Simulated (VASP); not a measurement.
# LaPb3 in VASP: further runs, part 2 of 2

VASP 6.6.1. The steps go on from the part before.

## 3. Electric field gradients, PBEsol (equal xy, yz and zx shear strains of -2 %)

Input file INCAR:

```
  PREC = Accurate
  ENCUT = 520
  EDIFF = 1E-8
  ISMEAR = -1
  SIGMA = 0.05
  LREAL = False
  LASPH = True
  NELM = 100
  ALGO = Normal
  ISIF = 2
  LWAVE = False
  LCHARG = False
  GGA = PS
  LEFG = True
  NBANDS = 34
```

Input file KPOINTS:

```
regular mesh
0
Gamma
  7 7 7
```

Input file POSCAR:

```
LaPb3
1.0
    4.9060000000     -0.0490600000     -0.0490600000
   -0.0490600000      4.9060000000     -0.0490600000
   -0.0490600000     -0.0490600000      4.9060000000
La Pb
1 3
Direct
    0.0000000000      0.0000000000      0.0000000000
    0.0000000000      0.5000000000      0.5000000000
    0.5000000000      0.0000000000      0.5000000000
    0.5000000000      0.5000000000      0.0000000000
```

Potentials or basis: VASP PAW PBE potentials, release 64 (La, Pb_d).

Started as:

```
$ cat potpaw_PBE.64/La/POTCAR potpaw_PBE.64/Pb_d/POTCAR > POTCAR
$ mpirun -np 1 vasp_std > vasp.out
```

OUTCAR:

```text
PREC = Accurate
   ENCUT = 520
   EDIFF = 1E-8
   ISMEAR = -1
   LREAL = False
   LASPH = True
   NELM = 100
   ISIF = 2
   GGA = PS

 ion  position               nearest neighbor table
   1  0.000  0.000  0.000-   2 3.43   3 3.43   4 3.43   2 3.43   3 3.43   4 3.43   4 3.50   2 3.50
                             3 3.50   4 3.50   3 3.50   2 3.50
   2  0.000  0.500  0.500-   1 3.43   3 3.43   4 3.43   1 3.43   4 3.43   3 3.43   3 3.50   1 3.50
                             3 3.50   4 3.50   4 3.50   1 3.50
   3  0.500  0.000  0.500-   1 3.43   2 3.43   4 3.43   4 3.43   1 3.43   2 3.43   4 3.50   1 3.50
                             1 3.50   2 3.50   4 3.50   2 3.50
   4  0.500  0.500  0.000-   1 3.43   2 3.43   3 3.43   3 3.43   2 3.43   1 3.43   3 3.50   2 3.50
                             1 3.50   2 3.50   3 3.50   1 3.50

  LATTYP: Found a trigonal (rhomboedric) cell.
 ALAT       =     4.9064905755
 COS(alpha) =    -0.0198960208

  Lattice vectors:

 A1 = (   4.9060000000,  -0.0490600000,  -0.0490600000)
 A2 = (  -0.0490600000,   4.9060000000,  -0.0490600000)
 A3 = (  -0.0490600000,  -0.0490600000,   4.9060000000)

Analysis of symmetry for initial positions (statically):
=====================================================================
 Subroutine PRICEL returns:
 Original cell was already a primitive cell.

 Routine SETGRP: Setting up the symmetry group for a
 trigonal (rhombohedral) supercell.

 Subroutine GETGRP returns: Found 12 space group operations
 (whereof 12 operations were pure point group operations)
 out of a pool of 12 trial point group operations.

The static configuration has the point symmetry D_3d.

Analysis of symmetry for dynamics (positions and initial velocities):
=====================================================================
 Subroutine PRICEL returns:
 Original cell was already a primitive cell.

 Routine SETGRP: Setting up the symmetry group for a
 trigonal (rhombohedral) supercell.

 Subroutine GETGRP returns: Found 12 space group operations
 (whereof 12 operations were pure point group operations)
 out of a pool of 12 trial point group operations.

The dynamic configuration has the point symmetry D_3d.

 Subroutine INISYM returns: Found 12 space group operations
 (whereof 12 operations are pure point group operations),
 and found     1 'primitive' translations

----------------------------------------------------------------------------------------

                                     Primitive cell

  volume of cell :     118.0460

  direct lattice vectors                    reciprocal lattice vectors
     4.906000000 -0.049060000 -0.049060000     0.203873229  0.002059326  0.002059326
    -0.049060000  4.906000000 -0.049060000     0.002059326  0.203873229  0.002059326
    -0.049060000 -0.049060000  4.906000000     0.002059326  0.002059326  0.203873229

  length of vectors
     4.906490575  4.906490575  4.906490575     0.203894029  0.203894029  0.203894029

  position of ions in fractional coordinates (direct lattice)
     0.000000000  0.000000000  0.000000000
     1.000000000  0.500000000  0.500000000
[... 97 lines left out ...]
   EFERMI_NEDOS =   21; number of points for ismear=-14 and -15
   IALGO  =     38    algorithm
   IMIX   =      4    mixing-type and parameters
     AMIX     =   0.40;   BMIX     =  1.00
     AMIX_MAG =   1.60;   BMIX_MAG =  1.00
  volume/ion in A,a.u.               =      29.51       199.15
  Fermi-wavevector in a.u.,A,eV,Ry     =   1.253573  2.368910 21.380811  1.571445
  Thomas-Fermi vector in A             =   2.387419
   LORBIT       =      0    0 simple, 1 ext, 2 COOP (PROOUT), +10 PAW based schemes
   GGA     = PS    functional components
   LHFCALC =     F    Hartree Fock is set to
   AEXX    =    0.0000 exact exchange contribution
   IVDW    =     0    specifies the selected vdW correction
   LEPSILON=     F    determine dielectric tensor
   LRPA    =     F    only Hartree local field effects (RPA)
 non-spin polarized calculation
  energy-cutoff  :      520.00
  volume of cell :      118.05
 maximum number of plane-waves:      3196
   NGX = 19   NGY = 19   NGZ = 19

 number of electron      52.9999994 magnetization

 Free energy of the ion-electron system (eV)
  ---------------------------------------------------
  ext. energy  EPLUGINS =         0.00000000
  ---------------------------------------------------
  free energy    TOTEN  =       -19.29200909 eV

  energy without entropy =      -19.28092740  energy(sigma->0) =      -19.28646825

 E-fermi :   8.1784     XC(G=0): -10.5257

 val. band max:        8.0987403351   @ k =  -0.2857   0.2857   0.1429
 cond. band min:       8.2448419206   @ k =   0.4286   0.0000   0.0000
 fundamental gap:      0.1461015855
 Fermi energy:         8.1784066775

 k-point     1 :       0.0000    0.0000    0.0000
  band No.  band energies     occupation
      1     -24.8200      2.00000
      2      -8.8177      2.00000
      3      -8.8177      2.00000
      4      -8.8093      2.00000
      5      -8.7925      2.00000
      6      -8.6491      2.00000
[... 877 lines left out ...]
     33      10.0103      0.00000
     34      10.1349      0.00000

 [... further k-points ...]

------------------------ aborting loop because EDIFF is reached ----------------------------------------

  FORCE on cell =-STRESS in cart. coord.  units (eV):
  Direction    XX          YY          ZZ          XY          YZ          ZX
  --------------------------------------------------------------------------------------
  -------------------------------------------------------------------------------------
  Total       -0.6130964     -0.6130964     -0.6130964      0.4741629      0.4741629      0.4741629
  in kB       -8.3212368     -8.3212368     -8.3212368      6.4355658      6.4355658      6.4355658
  external PRESSURE =      -8.3212368 kB  Pullay stress =       0.0000000 kB

 VOLUME and BASIS-vectors are now :
 -----------------------------------------------------------------------------
  energy-cutoff  :      520.00
  volume of cell :      118.05
      direct lattice vectors                 reciprocal lattice vectors
     4.906000000 -0.049060000 -0.049060000     0.203873229  0.002059326  0.002059326
    -0.049060000  4.906000000 -0.049060000     0.002059326  0.203873229  0.002059326
    -0.049060000 -0.049060000  4.906000000     0.002059326  0.002059326  0.203873229

 POSITION                                       TOTAL-FORCE (eV/Angst)
 -----------------------------------------------------------------------------------
      0.00000      0.00000      0.00000         0.000000      0.000000      0.000000
     -0.04906      2.42847      2.42847        -0.000000     -0.000000      0.000000
      2.42847     -0.04906      2.42847         0.000000      0.000000     -0.000000
      2.42847      2.42847     -0.04906        -0.000000     -0.000000      0.000000
 -----------------------------------------------------------------------------------
    total drift:                                0.000000      0.000000      0.000000

  FREE ENERGIE OF THE ION-ELECTRON SYSTEM (eV)
  ---------------------------------------------------
  free  energy   TOTEN  =       -19.2920090938 eV

  energy  without entropy=      -19.2809274007  energy(sigma->0) =      -19.28646825

 Electric field gradients (V/A^2)
---------------------------------------------------------------------
 ion       V_xx      V_yy      V_zz      V_xy      V_xz      V_yz
---------------------------------------------------------------------
   1      -0.000    -0.000    -0.000    -9.921    -9.921    -9.921
   2     343.856  -171.928  -171.928    -6.656    -6.656   -33.967
   3    -171.928   343.856  -171.928    -6.656   -33.967    -6.656
   4    -171.928  -171.928   343.856   -33.967    -6.656    -6.656
---------------------------------------------------------------------

 Electric field gradients after diagonalization (V/A^2)
 (convention: |V_zz| > |V_xx| > |V_yy|)
----------------------------------------------------------------------
 ion       V_xx      V_yy      V_zz     asymmetry (V_yy - V_xx)/ V_zz
----------------------------------------------------------------------
   1       9.921     9.921   -19.842       0.000
   2    -206.056  -137.961   344.017       0.198
   3    -206.056  -137.961   344.017       0.198
   4    -206.056  -137.961   344.017       0.198
----------------------------------------------------------------------

           NMR quadrupolar parameters

 Cq : quadrupolar parameter    Cq=e*Q*V_zz/h
 eta: asymmetry parameters     (V_yy - V_xx)/ V_zz
 Q  : nuclear electric quadrupole moment in mb (millibarn)
----------------------------------------------------------------------
 ion       Cq(MHz)       eta       Q (mb)
----------------------------------------------------------------------
   1      -0.048       0.000       1.000
   2       0.832       0.198       1.000
   3       0.832       0.198       1.000
   4       0.832       0.198       1.000
----------------------------------------------------------------------
```

It took 2.2 min on 1 thread of Intel Xeon 6975P-C (Granite Rapids), shared host; peak memory 0.32 GiB.

What came out:

```
Free energy                             : -19.2920 eV
Pressure                                : -0.8 GPa
Band gap on the k mesh                  : zero (an odd number of electrons rules out a gap without spin polarisation)
Largest electric field gradient by atom : La -19.8; Pb +344.0 V/Å²
```

Stress tensor (GPa, compression positive):
```
-0.83  0.64  0.64
 0.64 -0.83  0.64
 0.64  0.64 -0.83
```

Electric field gradients, principal values (V/Å²):
```tsv
atom	least	middle	greatest (by size)
1 La	9.921	9.921	-19.842
2 Pb	-137.961	-206.056	344.017
3 Pb	-137.961	-206.056	344.017
4 Pb	-137.961	-206.056	344.017
```

Caveat: the cell differs from its parent crystal (equal xy, yz and zx shear strains of -2 %); without QUAD_EFG the Cq values of the log hold for a quadrupole moment of 1 mb, not for the nuclei; the PAW data sets were made with another functional, which shifts forces and pressure a little; spin-orbit coupling is left out, which moves the levels of the heavy elements.
